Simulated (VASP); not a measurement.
# TiRh (P4/mmm) in VASP: notebook

The runs below take TiRh through single point, with r2SCAN.

Everything below comes from runs of VASP 6.6.1. Logs are shortened: lines on timing, memory, paths and dates and some standing lists are left out, and cuts for length are marked.

## (1) The cell of the first run

It takes space group P4/mmm (No. 123, tetragonal). The conventional cell has a = 3.212 Å, b = 3.212 Å, c = 3.350 Å, α = 90.00°, β = 90.00°, γ = 90.00°. Within 3.7 Å of Ti (site symmetry 4/mmm) lie 8 Rh at 2.82 Å and 6 Ti at 3.21 to 3.35 Å. Within 3.7 Å of Rh (site symmetry 4/mmm) lie 8 Ti at 2.82 Å and 6 Rh at 3.21 to 3.35 Å.

## (2) Single point, r2SCAN (strain +0.0750 x Voigt [1, 1, 0, 0, 0, 0])

POSCAR reads:

```
TiRh
1.0
    3.2121000000      0.0000000000      0.0000000000
    0.0000000000      3.2121000000      0.0000000000
    0.0000000000      0.0000000000      3.3500000000
Ti Rh
1 1
Direct
    0.5000000000      0.5000000000      0.5000000000
    0.0000000000      0.0000000000      0.0000000000
```

INCAR.step1 reads:

```
SYSTEM = TiRh
PREC = Accurate ; ENCUT = 520
ISMEAR = 0 ; SIGMA = 0.15
LREAL = .False. ; LASPH = .True.
NELM = 80 ; NBANDS = 20
GGA = PE ; ALGO = Normal
EDIFF = 1E-4 ; LWAVE = .True.
LCHARG = .False.
```

INCAR.step2 reads:

```
SYSTEM = TiRh
PREC = Accurate ; ENCUT = 520
EDIFF = 1E-6 ; ISMEAR = 0
SIGMA = 0.15 ; LREAL = .False.
LASPH = .True. ; NELM = 80
ALGO = Normal ; ISIF = 2
LWAVE = .False. ; LCHARG = .True.
METAGGA = R2SCAN ; LMIXTAU = .True.
LELF = .True. ; LVHAR = .True.
NBANDS = 20 ; ISTART = 1
```

KPOINTS reads:

```
Automatic mesh
0
Gamma
  16 16 14
  0 0 0
```

Potentials or basis: VASP PAW PBE potentials, release 64 (Ti_sv, Rh_pv).

Run with:

```
$ cat potpaw_PBE.64/Ti_sv/POTCAR potpaw_PBE.64/Rh_pv/POTCAR > POTCAR
$ cp INCAR.step1 INCAR
$ mpirun -np 1 vasp_std > vasp.out
$ cp INCAR.step2 INCAR
$ mpirun -np 1 vasp_std > vasp.out
```

OUTCAR:

```text
SYSTEM = TiRh
   PREC = Accurate
   ENCUT = 520
   EDIFF = 1E-6
   ISMEAR = 0
   LREAL = .False.
   LASPH = .True.
   NELM = 80
   ISIF = 2
   METAGGA = R2SCAN
   ISTART = 1

 ion  position               nearest neighbor table
   1  0.500  0.500  0.500-   2 2.82   2 2.82   2 2.82   2 2.82   2 2.82   2 2.82   2 2.82   2 2.82

   2  0.000  0.000  0.000-   1 2.82   1 2.82   1 2.82   1 2.82   1 2.82   1 2.82   1 2.82   1 2.82

  LATTYP: Found a simple tetragonal cell.
 ALAT       =     3.2121000000
 C/A-ratio  =     1.0429314156

  Lattice vectors:

 A1 = (   3.2121000000,   0.0000000000,   0.0000000000)
 A2 = (   0.0000000000,   3.2121000000,   0.0000000000)
 A3 = (   0.0000000000,   0.0000000000,   3.3500000000)

Analysis of symmetry for initial positions (statically):
=====================================================================
 Subroutine PRICEL returns:
 Original cell was already a primitive cell.

 Routine SETGRP: Setting up the symmetry group for a
 simple tetragonal supercell.

 Subroutine GETGRP returns: Found 16 space group operations
 (whereof 16 operations were pure point group operations)
 out of a pool of 16 trial point group operations.

The static configuration has the point symmetry D_4h.

Analysis of symmetry for dynamics (positions and initial velocities):
=====================================================================
 Subroutine PRICEL returns:
 Original cell was already a primitive cell.

 Routine SETGRP: Setting up the symmetry group for a
 simple tetragonal supercell.

 Subroutine GETGRP returns: Found 16 space group operations
 (whereof 16 operations were pure point group operations)
 out of a pool of 16 trial point group operations.

The dynamic configuration has the point symmetry D_4h.

 Subroutine INISYM returns: Found 16 space group operations
 (whereof 16 operations are pure point group operations),
 and found     1 'primitive' translations

----------------------------------------------------------------------------------------

                                     Primitive cell

  volume of cell :      34.5639

  direct lattice vectors                    reciprocal lattice vectors
     3.212100000  0.000000000  0.000000000     0.311322811  0.000000000  0.000000000
     0.000000000  3.212100000  0.000000000     0.000000000  0.311322811  0.000000000
     0.000000000  0.000000000  3.350000000     0.000000000  0.000000000  0.298507463

  length of vectors
     3.212100000  3.212100000  3.350000000     0.311322811  0.311322811  0.298507463

  position of ions in fractional coordinates (direct lattice)
     0.500000000  0.500000000  0.500000000
     0.000000000  0.000000000  0.000000000

  ion indices of the primitive-cell ions
   primitive index   ion index
                 1           1
                 2           2

----------------------------------------------------------------------------------------

 KPOINTS: Automatic mesh

Automatic generation of k-mesh.
 Grid dimensions read from file:
 generate k-points for:   16   16   14

 Generating k-lattice:

  Cartesian coordinates                     Fractional coordinates (reciprocal lattice)
     0.019457676  0.000000000  0.000000000     0.062500000  0.000000000  0.000000000
     0.000000000  0.019457676  0.000000000     0.000000000  0.062500000  0.000000000
     0.000000000  0.000000000  0.021321962     0.000000000  0.000000000  0.071428571

  Length of vectors
     0.019457676  0.019457676  0.021321962

  Shift w.r.t. Gamma in fractional coordinates (k-lattice)
     0.000000000  0.000000000  0.000000000

 Subroutine IBZKPT returns following result:
 ===========================================

 Found    360 irreducible k-points:

 Following reciprocal coordinates:
            Coordinates               Weight
  0.000000  0.000000  0.000000      1.000000
  0.062500  0.000000  0.000000      4.000000
  0.125000  0.000000  0.000000      4.000000
  0.187500  0.000000  0.000000      4.000000
  0.250000  0.000000  0.000000      4.000000
  0.312500  0.000000  0.000000      4.000000
[... 16 lines left out ...]
  0.437500  0.125000  0.000000      8.000000
  0.500000  0.125000  0.000000      4.000000
 [... further k-points ...]
   k-points           NKPTS =    360   k-points in BZ     NKDIM =    360   number of bands    NBANDS=     20
   number of dos      NEDOS =    301   number of ions     NIONS =      2
   total plane-waves  NPLWV =  16128
   dimension x,y,z NGX =    24 NGY =   24 NGZ =   28
   dimension x,y,z NGXF=    48 NGYF=   48 NGZF=   56
   ions per type =               1   1
   NGX,Y,Z   is equivalent  to a cutoff of  12.42, 12.42, 13.90 a.u.
   NGXF,Y,Z  is equivalent  to a cutoff of  24.84, 24.84, 27.79 a.u.
 SYSTEM =  TiRh
   PREC   = accura    normal or accurate (medium, high low for compatibility)
   ISTART =      1    job   : 0-new  1-cont  2-samecut
   ICHARG =      0    charge: 1-file 2-atom 10-const
   ISPIN  =      1    spin polarized calculation?
   LNONCOLLINEAR =      F non collinear calculations
   LSORBIT =      F    spin-orbit coupling
   LASPH  =      T    aspherical Exc in radial PAW
   ENCUT  =  520.0 eV  38.22 Ry    6.18 a.u.   5.97  5.97  6.23*2*pi/ulx,y,z
   NELM   =     80;   NELMIN=  2; NELMDL=  0     # of ELM steps
   EDIFF  = 0.1E-05   stopping-criterion for ELM
   LREAL  =      F    real-space projection
   EDIFFG = 0.1E-04   stopping-criterion for IOM
   NSW    =      0    number of steps for IOM
   IBRION =     -1    ionic relax: 0-MD 1-quasi-New 2-CG
   NFREE  =      0    steps in history (QN), initial steepest desc. (CG)
   ISIF   =      2    stress and relaxation
   ISYM   =      2    0-nonsym 1-usesym 2-fastsym
   POTIM  = 0.5000    time-step for ionic-motion
   TEBEG  =    0.0;   TEEND  =   0.0 temperature during run
   PSTRESS=    0.0 pullay stress
   NELECT =      27.0000    total number of electrons
   NUPDOWN=      -1.0000    fix difference up-down
   EMIN   =  10.00;   EMAX   =-10.00  energy-range for DOS
   EFERMI =   0.00;   METHOD = LEGACY
   ISMEAR =     0;   SIGMA  =   0.15  broadening in eV -4-tet -1-fermi 0-gaus
   EFERMI_NEDOS =   21; number of points for ismear=-14 and -15
   IALGO  =     38    algorithm
   IMIX   =      4    mixing-type and parameters
     AMIX     =   0.40;   BMIX     =  1.00
     AMIX_MAG =   1.60;   BMIX_MAG =  1.00
  volume/ion in A,a.u.               =      17.28       116.62
  Fermi-wavevector in a.u.,A,eV,Ry     =   1.507724  2.849185 30.929185  2.273231
  Thomas-Fermi vector in A             =   2.618272
   LORBIT       =      0    0 simple, 1 ext, 2 COOP (PROOUT), +10 PAW based schemes
   METAGGA = R2SCAN    functional components
   LHFCALC =     F    Hartree Fock is set to
   AEXX    =    0.0000 exact exchange contribution
   IVDW    =     0    specifies the selected vdW correction
   LEPSILON=     F    determine dielectric tensor
   LRPA    =     F    only Hartree local field effects (RPA)
 non-spin polarized calculation
 Gauss-broadening in eV      SIGMA  =   0.15
  energy-cutoff  :      520.00
  volume of cell :       34.56
 maximum number of plane-waves:       952
 NGX is ok and might be reduce to    24
   NGX = 11   NGY = 11   NGZ = 13

 number of electron      26.9999997 magnetization

 Free energy of the ion-electron system (eV)
  ---------------------------------------------------
  ext. energy  EPLUGINS =         0.00000000
  ---------------------------------------------------
  free energy    TOTEN  =       -38.27629947 eV

  energy without entropy =      -38.24130828  energy(sigma->0) =      -38.25880387

 E-fermi :   8.8203     XC(G=0): -13.0688

 val. band max:        8.8192794870   @ k =   0.4375   0.0625   0.2857
 cond. band min:       8.8209629049   @ k =   0.4375   0.2500   0.4286
 fundamental gap:      0.0016834178
 Fermi energy:         8.8202513180

 k-point     1 :       0.0000    0.0000    0.0000
  band No.  band energies     occupation
      1     -51.4875      2.00000
      2     -39.1070      2.00000
      3     -39.1070      2.00000
      4     -39.0951      2.00000
      5     -26.5880      2.00000
      6     -26.5677      2.00000
[... 12 lines left out ...]
     19      16.0454      0.00000
     20      17.3082      0.00000

 k-point     2 :       0.0625    0.0000    0.0000
  band No.  band energies     occupation
      1     -51.4871      2.00000
      2     -39.1094      2.00000
      3     -39.1068      2.00000
      4     -39.0949      2.00000
      5     -26.5877      2.00000
      6     -26.5732      2.00000
[... 12 lines left out ...]
     19      16.2497      0.00000
     20      16.9477      0.00000

 k-point     3 :       0.1250    0.0000    0.0000
  band No.  band energies     occupation
      1     -51.4859      2.00000
      2     -39.1161      2.00000
      3     -39.1061      2.00000
      4     -39.0941      2.00000
      5     -26.5887      2.00000
      6     -26.5871      2.00000
[... 12 lines left out ...]
     19      16.0578      0.00000
     20      16.8097      0.00000

 k-point     4 :       0.1875    0.0000    0.0000
  band No.  band energies     occupation
      1     -51.4841      2.00000
      2     -39.1260      2.00000
      3     -39.1051      2.00000
      4     -39.0930      2.00000
      5     -26.6120      2.00000
      6     -26.5861      2.00000
[... 12 lines left out ...]
     19      14.9461      0.00000
     20      17.6229      0.00000

 k-point     5 :       0.2500    0.0000    0.0000
  band No.  band energies     occupation
      1     -51.4819      2.00000
      2     -39.1378      2.00000
      3     -39.1038      2.00000
      4     -39.0917      2.00000
      5     -26.6393      2.00000
      6     -26.5849      2.00000
[... 12 lines left out ...]
     19      13.8206      0.00000
     20      18.6042      0.00000

 k-point     6 :       0.3125    0.0000    0.0000
  band No.  band energies     occupation
      1     -51.4798      2.00000
      2     -39.1495      2.00000
      3     -39.1026      2.00000
      4     -39.0904      2.00000
      5     -26.6665      2.00000
      6     -26.5837      2.00000
[... 12 lines left out ...]
     19      12.8289      0.00000
     20      19.6956      0.00000

 k-point     7 :       0.3750    0.0000    0.0000
  band No.  band energies     occupation
      1     -51.4780      2.00000
      2     -39.1594      2.00000
      3     -39.1016      2.00000
      4     -39.0892      2.00000
      5     -26.6894      2.00000
      6     -26.5827      2.00000
[... 12 lines left out ...]
     19      12.1080      0.00000
     20      20.8510      0.00000
[... 277 lines left out ...]
 k-point    20 :       0.2500    0.1250    0.0000
  band No.  band energies     occupation
      1     -51.4802      2.00000
      2     -39.1372      2.00000
      3     -39.1132      2.00000
      4     -39.0907      2.00000
      5     -26.6371      2.00000
      6     -26.5837      2.00000
[... 12 lines left out ...]
     19      14.2301      0.00000
     20      18.1770      0.00000

 k-point    21 :       0.3125    0.1250    0.0000
  band No.  band energies     occupation
      1     -51.4780      2.00000
      2     -39.1491      2.00000
      3     -39.1121      2.00000
      4     -39.0895      2.00000
      5     -26.6636      2.00000
      6     -26.5820      2.00000
[... 12 lines left out ...]
     19      13.1520      0.00000
     20      19.0198      0.00000

 k-point    22 :       0.3750    0.1250    0.0000
  band No.  band energies     occupation
      1     -51.4762      2.00000
      2     -39.1591      2.00000
      3     -39.1112      2.00000
      4     -39.0884      2.00000
      5     -26.6861      2.00000
      6     -26.5808      2.00000
[... 12 lines left out ...]
     19      12.2983      0.00000
     20      19.8786      0.00000

 k-point    23 :       0.4375    0.1250    0.0000
  band No.  band energies     occupation
      1     -51.4750      2.00000
      2     -39.1658      2.00000
      3     -39.1106      2.00000
      4     -39.0876      2.00000
      5     -26.7011      2.00000
      6     -26.5800      2.00000
[... 12 lines left out ...]
     19      11.7843      0.00000
     20      20.7071      0.00000

 k-point    24 :       0.5000    0.1250    0.0000
  band No.  band energies     occupation
      1     -51.4745      2.00000
      2     -39.1681      2.00000
      3     -39.1104      2.00000
      4     -39.0874      2.00000
      5     -26.7063      2.00000
      6     -26.5798      2.00000
[... 12 lines left out ...]
     19      11.6250      0.00000
     20      21.2733      0.00000

 [... further k-points ...]

------------------------ aborting loop because EDIFF is reached ----------------------------------------

  FORCE on cell =-STRESS in cart. coord.  units (eV):
  Direction    XX          YY          ZZ          XY          YZ          ZX
  --------------------------------------------------------------------------------------
  -------------------------------------------------------------------------------------
  Total       -4.9266760     -4.9266760     -4.5291096      0.0000000      0.0000000      0.0000000
  in kB     -228.3713722   -228.3713722   -209.9425618      0.0000000      0.0000000      0.0000000
  external PRESSURE =    -222.2284354 kB  Pullay stress =       0.0000000 kB

 VOLUME and BASIS-vectors are now :
 -----------------------------------------------------------------------------
  energy-cutoff  :      520.00
  volume of cell :       34.56
      direct lattice vectors                 reciprocal lattice vectors
     3.212100000  0.000000000  0.000000000     0.311322811  0.000000000  0.000000000
     0.000000000  3.212100000  0.000000000     0.000000000  0.311322811  0.000000000
     0.000000000  0.000000000  3.350000000     0.000000000  0.000000000  0.298507463

 POSITION                                       TOTAL-FORCE (eV/Angst)
 -----------------------------------------------------------------------------------
      1.60605      1.60605      1.67500         0.000000      0.000000      0.000000
      0.00000      0.00000      0.00000         0.000000      0.000000      0.000000
 -----------------------------------------------------------------------------------
    total drift:                                0.000000      0.000000     -0.000000

  FREE ENERGIE OF THE ION-ELECTRON SYSTEM (eV)
  ---------------------------------------------------
  free  energy   TOTEN  =       -38.2762994659 eV

  energy  without entropy=      -38.2413082792  energy(sigma->0) =      -38.25880387
```

It took 14 min on 1 thread of Intel Xeon 8259CL, shared host; peak memory 0.36 GiB.

What came out:

```yaml
Free_energy: -38.2763 eV
Pressure: -22.2 GPa
Band_gap_on_the_k_mesh: zero (an odd number of electrons rules out a gap without spin polarisation)
```

Levels at points of the mesh, in eV from the Fermi level:
| k point | band 11 | band 12 | band 13 | band 14 | band 15 | band 16 |
| --- | --- | --- | --- | --- | --- | --- |
| (0.00, 0.00, 0.00) | -2.17 | -2.17 | -1.95 | 0.57 | 0.89 | 2.04 |
| (0.50, 0.00, 0.00) | -2.55 | -2.36 | -1.60 | -0.75 | 0.09 | 0.37 |
| (0.50, 0.50, 0.00) | -3.38 | -0.67 | 0.13 | 0.65 | 0.65 | 1.29 |
| (0.00, 0.00, 0.50) | -2.29 | -2.29 | -1.50 | -0.89 | -0.05 | 0.41 |
| (0.50, 0.00, 0.50) | -3.05 | -0.88 | -0.14 | 0.37 | 0.37 | 0.93 |
| (0.50, 0.50, 0.50) | -1.66 | -1.54 | -1.54 | -0.80 | -0.63 | 2.05 |

Caveat: the cell differs from its parent crystal (strain +0.0750 x Voigt [1, 1, 0, 0, 0, 0]); the cell stands under tension; the PAW data sets were made with another functional, which shifts forces and pressure a little.

## (3) Single point, r2SCAN (strain +0.0875 x Voigt [1, 1, 0, 0, 0, 0])

POSCAR reads:

```
TiRh
1.0
    3.2494500000      0.0000000000      0.0000000000
    0.0000000000      3.2494500000      0.0000000000
    0.0000000000      0.0000000000      3.3500000000
Ti Rh
1 1
Direct
    0.5000000000      0.5000000000      0.5000000000
    0.0000000000      0.0000000000      0.0000000000
```

INCAR.step1 reads:

```
SYSTEM = TiRh
PREC = Accurate ; ENCUT = 520
ISMEAR = 0 ; SIGMA = 0.15
LREAL = .FALSE. ; LASPH = .TRUE.
NELM = 100 ; NBANDS = 20
GGA = PE ; ALGO = Normal
EDIFF = 1E-4 ; LWAVE = .TRUE.
LCHARG = .FALSE.
```

INCAR.step2 reads:

```
SYSTEM = TiRh
PREC = Accurate ; ENCUT = 520
EDIFF = 1E-6 ; ISMEAR = 0
SIGMA = 0.15 ; LREAL = .FALSE.
LASPH = .TRUE. ; NELM = 100
ALGO = Normal ; ISIF = 2
LWAVE = .FALSE. ; LCHARG = .FALSE.
METAGGA = R2SCAN ; LMIXTAU = .TRUE.
NBANDS = 20 ; ISTART = 1
```

KPOINTS reads:

```
regular mesh
0
G
  16 16 14
  0 0 0
```

Potentials or basis: VASP PAW PBE potentials, release 64 (Ti_sv, Rh_pv).

Run with:

```
$ cat potpaw_PBE.64/Ti_sv/POTCAR potpaw_PBE.64/Rh_pv/POTCAR > POTCAR
$ cp INCAR.step1 INCAR
$ mpirun -np 1 vasp_std > vasp.out
$ cp INCAR.step2 INCAR
$ mpirun -np 1 vasp_std > vasp.out
```

Wall time 14 min (1 thread of Intel Xeon 8259CL, shared host); peak memory 0.37 GiB.

It converged, with:

```
Free energy            : -38.1566 eV
Pressure               : -24.2 GPa
Band gap on the k mesh : zero (an odd number of electrons rules out a gap without spin polarisation)
```

Stress tensor (GPa, compression positive):
```
-24.66   0.00   0.00
  0.00 -24.66   0.00
  0.00   0.00 -23.32
```

Levels at points of the mesh, in eV from the Fermi level:
```
           k point  band 10  band 11  band 12  band 13  band 14  band 15  band 16  band 17
(0.00, 0.00, 0.00)    -4.30    -2.09    -2.09    -1.93     0.60     0.83     1.97     1.98
(0.50, 0.00, 0.00)    -3.21    -2.44    -2.30    -1.54    -0.72     0.14     0.34     0.41
(0.50, 0.50, 0.00)    -3.23    -3.23    -0.68     0.06     0.59     0.59     1.20     2.05
(0.00, 0.00, 0.50)    -3.30    -2.25    -2.25    -1.48    -0.82     0.03     0.36     0.36
(0.50, 0.00, 0.50)    -3.03    -2.99    -0.81    -0.15     0.39     0.39     0.94     1.98
(0.50, 0.50, 0.50)    -3.56    -1.59    -1.50    -1.50    -0.76    -0.64     2.00     2.09
```

Caveat: the cell differs from its parent crystal (strain +0.0875 x Voigt [1, 1, 0, 0, 0, 0]); the cell stands under tension; the PAW data sets were made with another functional, which shifts forces and pressure a little.
